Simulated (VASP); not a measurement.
# CsAu (Pm-3m) in VASP: a series of runs

One crystal, CsAu, is run at these levels: r2SCAN; tasks: single point, relaxation of cell and atoms.

Program: VASP 6.6.1. These are calculated values, not measurements. Logs are shortened: lines on timing, memory, paths and dates and some standing lists are left out, and cuts for length are marked.

### 1 The structure

It takes space group Pm-3m (No. 221, cubic). The conventional cell has a = 4.275 Å, b = 4.275 Å, c = 4.275 Å, α = 90.00°, β = 90.00°, γ = 90.00°. Around Cs (site symmetry m-3m) lie 8 Au at 3.70 Å. Around Au (site symmetry m-3m) lie 8 Cs at 3.70 Å.

### 2 Single point, r2SCAN

The input, POSCAR:

```
CsAu
1.0
    4.2748872423      0.0000000000      0.0000000000
    0.0000000000      4.2748872423      0.0000000000
    0.0000000000      0.0000000000      4.2748872423
Cs Au
1 1
Direct
    0.5000000000      0.5000000000      0.5000000000
    0.0000000000      0.0000000000      0.0000000000
```

The input, INCAR.step1:

```
PREC = Accurate
ENCUT = 520
ISMEAR = 0
SIGMA = 0.02
LREAL = F
LASPH = T
NELM = 60
NBANDS = 17
GGA = PE
ALGO = Normal
EDIFF = 1E-4
LWAVE = T
LCHARG = F
```

The input, INCAR.step2:

```
PREC = Accurate
ENCUT = 520
EDIFF = 1E-7
ISMEAR = 0
SIGMA = 0.02
LREAL = F
LASPH = T
NELM = 60
ALGO = Normal
ISIF = 2
LWAVE = F
LCHARG = T
METAGGA = R2SCAN
LMIXTAU = T
LELF = T
LVHAR = T
NBANDS = 17
ISTART = 1
```

The input, KPOINTS:

```
Automatic mesh
0
Gamma
  6 6 6
```

Potentials or basis: VASP PAW PBE potentials, release 64 (Cs_sv, Au).

Started as:

```console
$ cat potpaw_PBE.64/Cs_sv/POTCAR potpaw_PBE.64/Au/POTCAR > POTCAR
$ cp INCAR.step1 INCAR
$ mpirun -np 1 vasp_std > vasp.out
$ cp INCAR.step2 INCAR
$ mpirun -np 1 vasp_std > vasp.out
```

OUTCAR:

```text
PREC = Accurate
   ENCUT = 520
   EDIFF = 1E-7
   ISMEAR = 0
   LREAL = F
   LASPH = T
   NELM = 60
   ISIF = 2
   METAGGA = R2SCAN
   ISTART = 1

 ion  position               nearest neighbor table
   1  0.500  0.500  0.500-
   2  0.000  0.000  0.000-

  LATTYP: Found a simple cubic cell.
 ALAT       =     4.2748872423

  Lattice vectors:

 A1 = (   4.2748872423,   0.0000000000,   0.0000000000)
 A2 = (   0.0000000000,   4.2748872423,   0.0000000000)
 A3 = (   0.0000000000,   0.0000000000,   4.2748872423)

Analysis of symmetry for initial positions (statically):
=====================================================================
 Subroutine PRICEL returns:
 Original cell was already a primitive cell.

 Routine SETGRP: Setting up the symmetry group for a
 simple cubic supercell.

 Subroutine GETGRP returns: Found 48 space group operations
 (whereof 48 operations were pure point group operations)
 out of a pool of 48 trial point group operations.

The static configuration has the point symmetry O_h .

Analysis of symmetry for dynamics (positions and initial velocities):
=====================================================================
 Subroutine PRICEL returns:
 Original cell was already a primitive cell.

 Routine SETGRP: Setting up the symmetry group for a
 simple cubic supercell.

 Subroutine GETGRP returns: Found 48 space group operations
 (whereof 48 operations were pure point group operations)
 out of a pool of 48 trial point group operations.

The dynamic configuration has the point symmetry O_h .

 Subroutine INISYM returns: Found 48 space group operations
 (whereof 48 operations are pure point group operations),
 and found     1 'primitive' translations

----------------------------------------------------------------------------------------

                                     Primitive cell

  volume of cell :      78.1221

  direct lattice vectors                    reciprocal lattice vectors
     4.274887242  0.000000000  0.000000000     0.233924299  0.000000000  0.000000000
     0.000000000  4.274887242  0.000000000     0.000000000  0.233924299  0.000000000
     0.000000000  0.000000000  4.274887242     0.000000000  0.000000000  0.233924299

  length of vectors
     4.274887242  4.274887242  4.274887242     0.233924299  0.233924299  0.233924299

  position of ions in fractional coordinates (direct lattice)
     0.500000000  0.500000000  0.500000000
     0.000000000  0.000000000  0.000000000

  ion indices of the primitive-cell ions
   primitive index   ion index
                 1           1
                 2           2

----------------------------------------------------------------------------------------

 KPOINTS: Automatic mesh

Automatic generation of k-mesh.
 Grid dimensions read from file:
 generate k-points for:    6    6    6

 Generating k-lattice:

  Cartesian coordinates                     Fractional coordinates (reciprocal lattice)
     0.038987383  0.000000000  0.000000000     0.166666667  0.000000000  0.000000000
     0.000000000  0.038987383  0.000000000     0.000000000  0.166666667  0.000000000
     0.000000000  0.000000000  0.038987383     0.000000000  0.000000000  0.166666667

  Length of vectors
     0.038987383  0.038987383  0.038987383

  Shift w.r.t. Gamma in fractional coordinates (k-lattice)
     0.000000000  0.000000000  0.000000000

 Subroutine IBZKPT returns following result:
 ===========================================

 Found     20 irreducible k-points:

 Following reciprocal coordinates:
            Coordinates               Weight
  0.000000  0.000000  0.000000      1.000000
  0.166667  0.000000  0.000000      6.000000
  0.333333  0.000000  0.000000      6.000000
  0.500000  0.000000  0.000000      3.000000
  0.166667  0.166667  0.000000     12.000000
  0.333333  0.166667  0.000000     24.000000
[... 12 lines left out ...]
  0.500000  0.500000  0.333333      6.000000
  0.500000  0.500000  0.500000      1.000000
   k-points           NKPTS =     20   k-points in BZ     NKDIM =     20   number of bands    NBANDS=     17
   number of dos      NEDOS =    301   number of ions     NIONS =      2
   total plane-waves  NPLWV =  32768
   dimension x,y,z NGX =    32 NGY =   32 NGZ =   32
   dimension x,y,z NGXF=    64 NGYF=   64 NGZF=   64
   ions per type =               1   1
   NGX,Y,Z   is equivalent  to a cutoff of  12.44, 12.44, 12.44 a.u.
   NGXF,Y,Z  is equivalent  to a cutoff of  24.89, 24.89, 24.89 a.u.
 SYSTEM =  unknown system
   PREC   = accura    normal or accurate (medium, high low for compatibility)
   ISTART =      1    job   : 0-new  1-cont  2-samecut
   ICHARG =      0    charge: 1-file 2-atom 10-const
   ISPIN  =      1    spin polarized calculation?
   LNONCOLLINEAR =      F non collinear calculations
   LSORBIT =      F    spin-orbit coupling
   LASPH  =      T    aspherical Exc in radial PAW
   ENCUT  =  520.0 eV  38.22 Ry    6.18 a.u.   7.95  7.95  7.95*2*pi/ulx,y,z
   NELM   =     60;   NELMIN=  2; NELMDL=  0     # of ELM steps
   EDIFF  = 0.1E-06   stopping-criterion for ELM
   LREAL  =      F    real-space projection
   EDIFFG = 0.1E-05   stopping-criterion for IOM
   NSW    =      0    number of steps for IOM
   IBRION =     -1    ionic relax: 0-MD 1-quasi-New 2-CG
   NFREE  =      0    steps in history (QN), initial steepest desc. (CG)
   ISIF   =      2    stress and relaxation
   ISYM   =      2    0-nonsym 1-usesym 2-fastsym
   POTIM  = 0.5000    time-step for ionic-motion
   TEBEG  =    0.0;   TEEND  =   0.0 temperature during run
   PSTRESS=    0.0 pullay stress
   NELECT =      20.0000    total number of electrons
   NUPDOWN=      -1.0000    fix difference up-down
   EMIN   =  10.00;   EMAX   =-10.00  energy-range for DOS
   EFERMI =   0.00;   METHOD = LEGACY
   ISMEAR =     0;   SIGMA  =   0.02  broadening in eV -4-tet -1-fermi 0-gaus
   EFERMI_NEDOS =   21; number of points for ismear=-14 and -15
   IALGO  =     38    algorithm
   IMIX   =      4    mixing-type and parameters
     AMIX     =   0.40;   BMIX     =  1.00
     AMIX_MAG =   1.60;   BMIX_MAG =  1.00
  volume/ion in A,a.u.               =      39.06       263.60
  Fermi-wavevector in a.u.,A,eV,Ry     =   1.039506  1.964381 14.702073  1.080572
  Thomas-Fermi vector in A             =   2.174039
   LORBIT       =      0    0 simple, 1 ext, 2 COOP (PROOUT), +10 PAW based schemes
   METAGGA = R2SCAN    functional components
   LHFCALC =     F    Hartree Fock is set to
   AEXX    =    0.0000 exact exchange contribution
   IVDW    =     0    specifies the selected vdW correction
   LEPSILON=     F    determine dielectric tensor
   LRPA    =     F    only Hartree local field effects (RPA)
 non-spin polarized calculation
 Gauss-broadening in eV      SIGMA  =   0.02
  energy-cutoff  :      520.00
  volume of cell :       78.12
 maximum number of plane-waves:      2176
 NGX is ok and might be reduce to    32
   NGX = 15   NGY = 15   NGZ = 15

 number of electron      20.0000005 magnetization

 Free energy of the ion-electron system (eV)
  ---------------------------------------------------
  ext. energy  EPLUGINS =         0.00000000
  ---------------------------------------------------
  free energy    TOTEN  =       -76.34203030 eV

  energy without entropy =      -76.34203030  energy(sigma->0) =      -76.34203030

 E-fermi :   1.9054     XC(G=0):  -8.9496

 val. band max:        1.7677762350   @ k =   0.5000   0.5000   0.5000
 cond. band min:       3.0706664168   @ k =   0.5000   0.0000   0.0000
 fundamental gap:      1.3028901818
 Fermi energy:         1.9054074543

 k-point     1 :       0.0000    0.0000    0.0000
  band No.  band energies     occupation
      1     -20.4497      2.00000
      2      -6.6440      2.00000
      3      -6.6440      2.00000
      4      -6.6440      2.00000
      5      -1.2064      2.00000
      6      -0.7964      2.00000
[... 9 lines left out ...]
     16      10.4148      0.00000
     17      10.4148      0.00000

 k-point     2 :       0.1667    0.0000    0.0000
  band No.  band energies     occupation
      1     -20.4364      2.00000
      2      -6.8679      2.00000
      3      -6.6325      2.00000
      4      -6.6325      2.00000
      5      -0.8417      2.00000
      6      -0.7733      2.00000
[... 9 lines left out ...]
     16      10.3781      0.00000
     17      11.2755      0.00000

 k-point     3 :       0.3333    0.0000    0.0000
  band No.  band energies     occupation
      1     -20.4096      2.00000
      2      -7.2630      2.00000
      3      -6.6094      2.00000
      4      -6.6094      2.00000
      5      -0.7263      2.00000
      6      -0.5167      2.00000
[... 9 lines left out ...]
     16      10.3044      0.00000
     17      12.0659      0.00000

 k-point     4 :       0.5000    0.0000    0.0000
  band No.  band energies     occupation
      1     -20.3960      2.00000
      2      -7.4408      2.00000
      3      -6.5978      2.00000
      4      -6.5978      2.00000
      5      -0.7024      2.00000
      6      -0.4270      2.00000
[... 9 lines left out ...]
     16      11.3123      0.00000
     17      11.6685      0.00000
[... 263 lines left out ...]
      1     -20.3239      2.00000
      2      -7.1994      2.00000
      3      -7.0249      2.00000
      4      -7.0212      2.00000
      5      -0.5372      2.00000
      6      -0.4803      2.00000
[... 9 lines left out ...]
     16      10.3941      0.00000
     17      12.0904      0.00000

 k-point    19 :       0.5000    0.5000    0.3333
  band No.  band energies     occupation
      1     -20.3117      2.00000
      2      -7.1722      2.00000
      3      -7.1722      2.00000
      4      -7.0050      2.00000
      5      -0.4424      2.00000
      6      -0.4311      2.00000
[... 9 lines left out ...]
     16      10.9156      0.00000
     17      11.7913      0.00000

 k-point    20 :       0.5000    0.5000    0.5000
  band No.  band energies     occupation
      1     -20.2995      2.00000
      2      -7.1555      2.00000
      3      -7.1555      2.00000
      4      -7.1555      2.00000
      5      -0.3802      2.00000
      6      -0.3802      2.00000
[... 9 lines left out ...]
     16      11.5032      0.00000
     17      11.8483      0.00000

------------------------ aborting loop because EDIFF is reached ----------------------------------------

  FORCE on cell =-STRESS in cart. coord.  units (eV):
  Direction    XX          YY          ZZ          XY          YZ          ZX
  --------------------------------------------------------------------------------------
  -------------------------------------------------------------------------------------
  Total        0.0263909      0.0263909      0.0263909      0.0000000     -0.0000000     -0.0000000
  in kB        0.5412412      0.5412412      0.5412412      0.0000000     -0.0000000     -0.0000000
  external PRESSURE =       0.5412412 kB  Pullay stress =       0.0000000 kB

 VOLUME and BASIS-vectors are now :
 -----------------------------------------------------------------------------
  energy-cutoff  :      520.00
  volume of cell :       78.12
      direct lattice vectors                 reciprocal lattice vectors
     4.274887242  0.000000000  0.000000000     0.233924299  0.000000000  0.000000000
     0.000000000  4.274887242  0.000000000     0.000000000  0.233924299  0.000000000
     0.000000000  0.000000000  4.274887242     0.000000000  0.000000000  0.233924299

 POSITION                                       TOTAL-FORCE (eV/Angst)
 -----------------------------------------------------------------------------------
      2.13744      2.13744      2.13744         0.000000      0.000000      0.000000
      0.00000      0.00000      0.00000         0.000000      0.000000      0.000000
 -----------------------------------------------------------------------------------
    total drift:                                0.000000      0.000000     -0.000000

  FREE ENERGIE OF THE ION-ELECTRON SYSTEM (eV)
  ---------------------------------------------------
  free  energy   TOTEN  =       -76.3420302990 eV

  energy  without entropy=      -76.3420302990  energy(sigma->0) =      -76.34203030
```

Wall time 51 s (1 thread of Intel Xeon Platinum 8488C (Sapphire Rapids), shared host); peak memory 0.19 GiB.

Results:

| Property | Result |
| --- | --- |
| Free energy | -76.3420 eV |
| Pressure | 0.1 GPa |
| Band gap on the k mesh | 1.30 eV, indirect (least direct gap 1.87 eV) |

Levels at points of the mesh, in eV from the valence-band top:
```tsv
k point	band 7	band 8	band 9	band 10	band 11	band 12	band 13	band 14
(0.00, 0.00, 0.00)	-2.56	-2.16	-2.16	-2.16	4.35	4.35	6.94	6.94
(0.50, 0.00, 0.00)	-2.14	-2.14	-2.13	-0.92	1.30	4.34	4.83	4.83
(0.50, 0.50, 0.00)	-2.32	-2.32	-1.94	-1.16	3.85	3.85	4.85	7.18
(0.50, 0.50, 0.50)	-2.15	-1.93	-1.93	0.00	1.87	1.87	1.87	9.74
```

Caveat: the PAW data sets were made with another functional, which shifts forces and pressure a little; spin-orbit coupling is left out, which moves the levels of the heavy elements. r2SCAN opens gaps a little over a GGA but as a rule still falls short of measured ones.

### 3 Relaxation of cell and atoms, r2SCAN

This run uses another cell than the first one, of 38.60 Å³/atom, 0.988 times its volume.

The input, POSCAR:

```
CsAu
1.0
    4.2580000000      0.0000000000      0.0000000000
    0.0000000000      4.2580000000      0.0000000000
    0.0000000000      0.0000000000      4.2580000000
Cs Au
1 1
Direct
    0.5000000000      0.5000000000      0.5000000000
    0.0000000000      0.0000000000      0.0000000000
```

The input, INCAR.step1:

```
SYSTEM = CsAu
ALGO = Normal
EDIFF = 1E-4
ENCUT = 600
GGA = PE
ISMEAR = 0
LASPH = .TRUE.
LCHARG = .FALSE.
LREAL = .FALSE.
LWAVE = .TRUE.
NELM = 60
PREC = Accurate
SIGMA = 0.02
```

The input, INCAR.step2:

```
SYSTEM = CsAu
ALGO = Normal
EDIFF = 1E-6
EDIFFG = -0.005
ENCUT = 600
IBRION = 2
ISIF = 3
ISMEAR = 0
ISTART = 1
LASPH = .TRUE.
LCHARG = .FALSE.
LMIXTAU = .TRUE.
LREAL = .FALSE.
LWAVE = .FALSE.
METAGGA = R2SCAN
NELM = 60
NSW = 100
PREC = Accurate
SIGMA = 0.02
```

The input, KPOINTS:

```
k-points
0
G
  6 6 6
  0 0 0
```

Potentials or basis: VASP PAW PBE potentials, release 64 (Cs_sv, Au).

Started as:

```console
$ cat potpaw_PBE.64/Cs_sv/POTCAR potpaw_PBE.64/Au/POTCAR > POTCAR
$ cp INCAR.step1 INCAR
$ mpirun -np 1 vasp_std > vasp.out
$ cp INCAR.step2 INCAR
$ mpirun -np 1 vasp_std > vasp.out
```

OUTCAR:

```text
SYSTEM = CsAu
   EDIFF = 1E-6
   EDIFFG = -0.005
   ENCUT = 600
   IBRION = 2
   ISIF = 3
   ISMEAR = 0
   ISTART = 1
   LASPH = .TRUE.
   LREAL = .FALSE.
   METAGGA = R2SCAN
   NELM = 60
   NSW = 100
   PREC = Accurate

 ion  position               nearest neighbor table
   1  0.500  0.500  0.500-
   2  0.000  0.000  0.000-

  LATTYP: Found a simple cubic cell.
 ALAT       =     4.2580000000

  Lattice vectors:

 A1 = (   4.2580000000,   0.0000000000,   0.0000000000)
 A2 = (   0.0000000000,   4.2580000000,   0.0000000000)
 A3 = (   0.0000000000,   0.0000000000,   4.2580000000)

Analysis of symmetry for initial positions (statically):
=====================================================================
 Subroutine PRICEL returns:
 Original cell was already a primitive cell.

 Routine SETGRP: Setting up the symmetry group for a
[... 175 lines left out ...]
  in kB        2.5487074      2.5487074      2.5487074     -0.0000000      0.0000000      0.0000000
  external PRESSURE =       2.5487074 kB  Pullay stress =       0.0000000 kB
[... 59 lines left out ...]
--------------------------------------- Ionic step        3  -------------------------------------------

 number of electron      20.0000002 magnetization

 Free energy of the ion-electron system (eV)
  ---------------------------------------------------
  ext. energy  EPLUGINS =         0.00000000
  ---------------------------------------------------
  free energy    TOTEN  =       -76.34126500 eV

  energy without entropy =      -76.34126500  energy(sigma->0) =      -76.34126500

 E-fermi :   1.8986     XC(G=0):  -8.9193

 val. band max:        1.7254822528   @ k =   0.5000   0.5000   0.5000
 cond. band min:       3.0368531694   @ k =   0.5000   0.0000   0.0000
 fundamental gap:      1.3113709166
 Fermi energy:         1.8986193464

 k-point     1 :       0.0000    0.0000    0.0000
  band No.  band energies     occupation
      1     -20.4906      2.00000
      2      -6.6885      2.00000
      3      -6.6885      2.00000
      4      -6.6885      2.00000
      5      -1.2302      2.00000
      6      -0.8178      2.00000
      7      -0.8178      2.00000
      8      -0.4217      2.00000
      9      -0.4217      2.00000
     10      -0.4217      2.00000
     11       6.0782      0.00000
     12       6.0782      0.00000
     13       8.6480      0.00000
     14       8.6480      0.00000
[... 350 lines left out ...]
  FREE ENERGIE OF THE ION-ELECTRON SYSTEM (eV)
  ---------------------------------------------------
  free  energy   TOTEN  =       -76.3412649951 eV

  energy  without entropy=      -76.3412649951  energy(sigma->0) =      -76.34126500

 reached required accuracy - stopping structural energy minimisation
```

OUTCAR.step1:

```text
SYSTEM = CsAu
   EDIFF = 1E-4
   ENCUT = 600
   GGA = PE
   ISMEAR = 0
   LASPH = .TRUE.
   LREAL = .FALSE.
[... 555 lines left out ...]
      2.12900      2.12900      2.12900         0.000000      0.000000      0.000000
      0.00000      0.00000      0.00000         0.000000      0.000000      0.000000
 -----------------------------------------------------------------------------------
    total drift:                                0.000000      0.000000      0.000000

  FREE ENERGIE OF THE ION-ELECTRON SYSTEM (eV)
  ---------------------------------------------------
  free  energy   TOTEN  =        -4.6957648785 eV

  energy  without entropy=       -4.6957648785  energy(sigma->0) =       -4.69576488
```

OSZICAR.step1:

```text
N       E                     dE             d eps       ncg     rms          rms(c)
DAV:   1     0.130817186909E+03    0.13082E+03   -0.95157E+03   560   0.136E+03
DAV:   2     0.293073303457E+01   -0.12789E+03   -0.12149E+03   726   0.236E+02
DAV:   3    -0.471494728202E+01   -0.76457E+01   -0.76173E+01   692   0.610E+01
DAV:   4    -0.478562462124E+01   -0.70677E-01   -0.70663E-01   638   0.655E+00
DAV:   5    -0.478628296688E+01   -0.65835E-03   -0.65832E-03   698   0.636E-01    0.227E+00
DAV:   6    -0.471532129032E+01    0.70962E-01   -0.16206E-01   578   0.318E+00    0.868E-01
DAV:   7    -0.469670653789E+01    0.18615E-01   -0.28207E-02   632   0.121E+00    0.403E-01
DAV:   8    -0.469538391395E+01    0.13226E-02   -0.12794E-02   626   0.807E-01    0.162E-01
DAV:   9    -0.469575624030E+01   -0.37233E-03   -0.95915E-04   632   0.229E-01    0.192E-02
DAV:  10    -0.469576487852E+01   -0.86382E-05   -0.22312E-05   334   0.354E-02
   1 F= -.46957649E+01 E0= -.46957649E+01  d E =-.207950E-24
```

It took 2.5 min on 1 thread of Intel Xeon Platinum 8488C (Sapphire Rapids), shared host; peak memory 0.24 GiB.

What came out:

```
Free energy                            : -76.3413 eV
Relaxed volume                         : 39.30 Å³/atom
Relaxed cell                           : a = 4.284 Å, b = 4.284 Å, c = 4.284 Å, α = 90.00°, β = 90.00°, γ = 90.00°
Space group after relaxing (to 0.05 Å) : Pm-3m (No. 221)
Energy gained by relaxing              : 0.5 meV/atom
Ionic steps                            : 3
Pressure after relaxing                : 0.0 GPa
Band gap on the k mesh                 : 1.31 eV, indirect (least direct gap 1.88 eV)
```

Step by step:
```
step  energy change (eV)  largest force (eV/Å)  pressure (GPa)  volume (Å³)
   1              0.0000                0.0000            0.25        77.20
   2             -0.0008                0.0000            0.12        77.89
   3             -0.0010                0.0000           -0.01        78.61
```

Final structure:
```
Cs Au
1.0
     4.28370    0.00000    0.00000
     0.00000    4.28370    0.00000
     0.00000    0.00000    4.28370
Cs Au
1 1
Direct
  0.50000 0.50000 0.50000
  0.00000 0.00000 0.00000
```

Caveat: the PAW data sets were made with another functional, which shifts forces and pressure a little; spin-orbit coupling is left out, which moves the levels of the heavy elements.
